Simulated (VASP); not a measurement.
# YHg2 (P6/mmm) in VASP: a series of runs, part 2 of 2

VASP 6.6.1. Earlier steps stand in the parts before.

### 4 Electric field gradients, PBEsol (21.84 Å³/atom)

This run uses another cell than the first one, of 21.84 Å³/atom.

The input, INCAR:

```
PREC = Accurate
ENCUT = 520
EDIFF = 1E-8
ISMEAR = -1
SIGMA = 0.03
LREAL = F
LASPH = T
NELM = 100
ALGO = Normal
ISIF = 2
LWAVE = F
LCHARG = F
GGA = PS
LEFG = T
NBANDS = 24
```

The input, KPOINTS:

```
regular mesh
0
Gamma
  10 10 12
```

The input, POSCAR:

```
YHg2
1.0
    4.6736065117      0.0000000000      0.0000000000
   -2.3368032559      4.0474619665      0.0000000000
    0.0000000000      0.0000000000      3.4638164804
Y Hg
1 2
Direct
    0.0000000000      0.0000000000      0.0000000000
    0.3333333333      0.6666666667      0.5000000000
    0.6666666667      0.3333333333      0.5000000000
```

Potentials or basis: VASP PAW PBE potentials, release 64 (Y_sv, Hg).

On the command line:

```console
cat potpaw_PBE.64/Y_sv/POTCAR potpaw_PBE.64/Hg/POTCAR > POTCAR
mpirun -np 1 vasp_std > vasp.out
```

OUTCAR:

```text
PREC = Accurate
   ENCUT = 520
   EDIFF = 1E-8
   ISMEAR = -1
   LREAL = F
   LASPH = T
   NELM = 100
   ISIF = 2
   GGA = PS

 ion  position               nearest neighbor table
   1  0.000  0.000  0.000-   2 3.21   3 3.21   2 3.21   3 3.21   3 3.21   3 3.21   2 3.21   2 3.21
                             3 3.21   3 3.21   2 3.21   2 3.21
   2  0.333  0.667  0.500-   3 2.70   3 2.70   3 2.70   1 3.21   1 3.21   1 3.21   1 3.21   1 3.21
                             1 3.21
   3  0.667  0.333  0.500-   2 2.70   2 2.70   2 2.70   1 3.21   1 3.21   1 3.21   1 3.21   1 3.21
                             1 3.21

  LATTYP: Found a hexagonal cell.
 ALAT       =     4.6736065117
 C/A-ratio  =     0.7411442259

  Lattice vectors:

 A1 = (   4.6736065117,   0.0000000000,   0.0000000000)
 A2 = (  -2.3368032559,   4.0474619665,   0.0000000000)
 A3 = (   0.0000000000,   0.0000000000,   3.4638164804)

Analysis of symmetry for initial positions (statically):
=====================================================================
 Subroutine PRICEL returns:
 Original cell was already a primitive cell.

 Routine SETGRP: Setting up the symmetry group for a
 hexagonal supercell.

 Subroutine GETGRP returns: Found 24 space group operations
 (whereof 24 operations were pure point group operations)
 out of a pool of 24 trial point group operations.

The static configuration has the point symmetry D_6h.

Analysis of symmetry for dynamics (positions and initial velocities):
=====================================================================
 Subroutine PRICEL returns:
 Original cell was already a primitive cell.

[... 162 lines left out ...]
 Fermi energy:         4.4435473990

 k-point     1 :       0.0000    0.0000    0.0000
  band No.  band energies     occupation
      1     -38.5277      2.00000
      2     -18.5636      2.00000
      3     -18.5636      2.00000
      4     -18.3623      2.00000
      5      -5.2868      2.00000
      6      -3.9809      2.00000
[... 637 lines left out ...]
     23      10.1167      0.00000
     24      12.6352      0.00000

 [... further k-points ...]
[... 5 lines left out ...]
  --------------------------------------------------------------------------------------
  -------------------------------------------------------------------------------------
  Total        3.8089936      3.8089936      1.0128835     -0.0000000     -0.0000000     -0.0000000
  in kB       93.1388835     93.1388835     24.7673923     -0.0000000     -0.0000000     -0.0000000
  external PRESSURE =      70.3483865 kB  Pullay stress =       0.0000000 kB

 VOLUME and BASIS-vectors are now :
 -----------------------------------------------------------------------------
  energy-cutoff  :      520.00
  volume of cell :       65.52
      direct lattice vectors                 reciprocal lattice vectors
     4.673606512  0.000000000  0.000000000     0.213967521  0.123534206  0.000000000
    -2.336803256  4.047461967  0.000000000     0.000000000  0.247068412  0.000000000
     0.000000000  0.000000000  3.463816480     0.000000000  0.000000000  0.288698898

 POSITION                                       TOTAL-FORCE (eV/Angst)
 -----------------------------------------------------------------------------------
      0.00000      0.00000      0.00000        -0.000000      0.000000      0.000000
     -0.00000      2.69831      1.73191        -0.000000      0.000000     -0.000000
      2.33680      1.34915      1.73191         0.000000     -0.000000      0.000000
 -----------------------------------------------------------------------------------
    total drift:                                0.000000      0.000000     -0.000000

  FREE ENERGIE OF THE ION-ELECTRON SYSTEM (eV)
  ---------------------------------------------------
  free  energy   TOTEN  =        -9.4491809392 eV

  energy  without entropy=       -9.4435081685  energy(sigma->0) =       -9.44634455

 Electric field gradients (V/A^2)
---------------------------------------------------------------------
 ion       V_xx      V_yy      V_zz      V_xy      V_xz      V_yz
---------------------------------------------------------------------
   1       6.244     6.244   -12.487     0.000    -0.000     0.000
   2    -200.873  -200.874   401.747    -0.000     0.000     0.000
   3    -200.873  -200.874   401.747    -0.000     0.000     0.000
---------------------------------------------------------------------

 Electric field gradients after diagonalization (V/A^2)
 (convention: |V_zz| > |V_xx| > |V_yy|)
----------------------------------------------------------------------
 ion       V_xx      V_yy      V_zz     asymmetry (V_yy - V_xx)/ V_zz
----------------------------------------------------------------------
   1       6.244     6.244   -12.487       0.000
   2    -200.874  -200.873   401.747       0.000
   3    -200.874  -200.873   401.747       0.000
----------------------------------------------------------------------

           NMR quadrupolar parameters

 Cq : quadrupolar parameter    Cq=e*Q*V_zz/h
 eta: asymmetry parameters     (V_yy - V_xx)/ V_zz
 Q  : nuclear electric quadrupole moment in mb (millibarn)
----------------------------------------------------------------------
 ion       Cq(MHz)       eta       Q (mb)
----------------------------------------------------------------------
   1      -0.030       0.000       1.000
   2       0.971       0.000       1.000
   3       0.971       0.000       1.000
----------------------------------------------------------------------
```

OSZICAR:

```text
N       E                     dE             d eps       ncg     rms          rms(c)
DAV:   1     0.249182469692E+03    0.24918E+03   -0.18068E+04  4704   0.144E+03
DAV:   2    -0.142624683850E+01   -0.25061E+03   -0.24021E+03  5064   0.370E+02
DAV:   3    -0.100171470911E+02   -0.85909E+01   -0.85079E+01  6696   0.654E+01
DAV:   4    -0.101689780379E+02   -0.15183E+00   -0.15173E+00  5536   0.695E+00
DAV:   5    -0.101716394720E+02   -0.26614E-02   -0.26609E-02  6216   0.752E-01    0.314E+01
DAV:   6    -0.956134520574E+01    0.61029E+00   -0.13088E+00  5072   0.106E+01    0.188E+01
DAV:   7    -0.945476112398E+01    0.10658E+00   -0.49236E-01  5752   0.439E+00    0.409E+00
DAV:   8    -0.945075939593E+01    0.40017E-02   -0.34654E-02  5880   0.133E+00    0.534E-01
DAV:   9    -0.944917554433E+01    0.15839E-02   -0.71126E-03  5312   0.571E-01    0.155E-01
DAV:  10    -0.944917535918E+01    0.18515E-06   -0.55316E-04  6128   0.117E-01    0.302E-02
DAV:  11    -0.944917964561E+01   -0.42864E-05   -0.13008E-05  5464   0.255E-02    0.117E-02
DAV:  12    -0.944918081137E+01   -0.11658E-05   -0.14487E-06  5896   0.982E-03    0.197E-03
DAV:  13    -0.944918093772E+01   -0.12634E-06   -0.39096E-08  5200   0.147E-03    0.959E-04
DAV:  14    -0.944918095246E+01   -0.14745E-07   -0.94210E-09  3584   0.704E-04    0.258E-04
DAV:  15    -0.944918093989E+01    0.12574E-07   -0.16863E-09  2584   0.268E-04    0.119E-04
DAV:  16    -0.944918093923E+01    0.65347E-09   -0.27084E-10  2536   0.109E-04
   1 F= -.94491809E+01 E0= -.94463446E+01  d E =-.567277E-02
```

stdout:

```text
POSCAR found type information on POSCAR Y Hg
 POSCAR found :  2 types and       3 ions
 scaLAPACK will be used
 -----------------------------------------------------------------------------
|                                                                             |
|                                                                             |
|     You enforced a specific xc type in the INCAR file but a different       |
|     I HOPE YOU KNOW WHAT YOU ARE DOING!                                     |
|                                                                             |
 -----------------------------------------------------------------------------

 LDA part: xc-table for (Slater+PW92), standard interpolation
 POSCAR, INCAR and KPOINTS ok, starting setup
 FFT: planning ... GRIDC
 FFT: planning ... GRID_SOFT
 FFT: planning ... GRID
 WAVECAR not read
 entering main loop
ion   1

ion   2

ion   3
```

It took 3.7 min on 1 thread of Oxide Virtual Turin-like, shared host; peak memory 0.27 GiB.

Results:

| Item | Value |
| --- | --- |
| Free energy | -9.4492 eV |
| Pressure | 7.0 GPa |
| Band gap on the k mesh | zero (an odd number of electrons rules out a gap without spin polarisation) |
| Largest electric field gradient by atom | Y -12.5; Hg +401.7 V/Å² |

Stress tensor (GPa, compression positive):
```
9.31 0.00 0.00
0.00 9.31 0.00
0.00 0.00 2.48
```

Levels at points of the mesh, in eV from the Fermi level:
| k point | band 15 | band 16 | band 17 | band 18 | band 19 | band 20 |
| --- | --- | --- | --- | --- | --- | --- |
| (0.00, 0.00, 0.00) | -6.90 | -0.94 | -0.94 | -0.10 | 0.99 | 3.47 |
| (0.50, 0.00, 0.00) | -6.07 | -5.37 | -0.59 | -0.29 | 1.84 | 2.24 |
| (0.00, 0.00, 0.50) | -5.35 | -3.85 | 1.24 | 1.24 | 2.48 | 2.48 |
| (0.50, 0.00, 0.50) | -4.74 | -3.25 | -1.57 | -0.96 | -0.85 | 2.97 |

Electric field gradients, principal values (V/Å²):
```tsv
atom	least	middle	greatest (by size)
1 Y	6.244	6.244	-12.487
2 Hg	-200.873	-200.874	401.747
3 Hg	-200.873	-200.874	401.747
```

Caveat: the stress differs along the axes, from 2 to 9 GPa; without QUAD_EFG the Cq values of the log hold for a quadrupole moment of 1 mb, not for the nuclei; the PAW data sets were made with another functional, which shifts forces and pressure a little; spin-orbit coupling is left out, which moves the levels of the heavy elements.

### 5 Summary

```csv
task,cell,k mesh for the DOS,occupations for the DOS,gap on the mesh (eV),pressure (GPa)
electric field gradients,"a = 4.771, b = 4.771, c = 3.536 Å, angles 90.0, 90.0, 120.0°, 3 atoms",-,-,none,0.8
single point,"a = 4.771, b = 4.771, c = 3.536 Å, angles 90.0, 90.0, 120.0°, 3 atoms",15 × 15 × 18,tetrahedron,-,-
electric field gradients,"a = 4.674, b = 4.674, c = 3.464 Å, angles 90.0, 90.0, 120.0°, 3 atoms",-,-,none,7.0
```

Alike in all rows: level PBEsol; potentials or basis VASP PAW PBE potentials, release 64 (Y_sv, Hg); no spin polarisation; k mesh 10 × 10 × 12; cutoff (eV) 520; smearing fermi-dirac 0.03 eV.

Caveats: the PAW data sets were made with another functional, which shifts forces and pressure a little; spin-orbit coupling is left out, which moves the levels of the heavy elements; the stress differs along the axes, from 2 to 9 GPa (at least some runs).

Absolute energies hang on the potentials; compare differences alone.
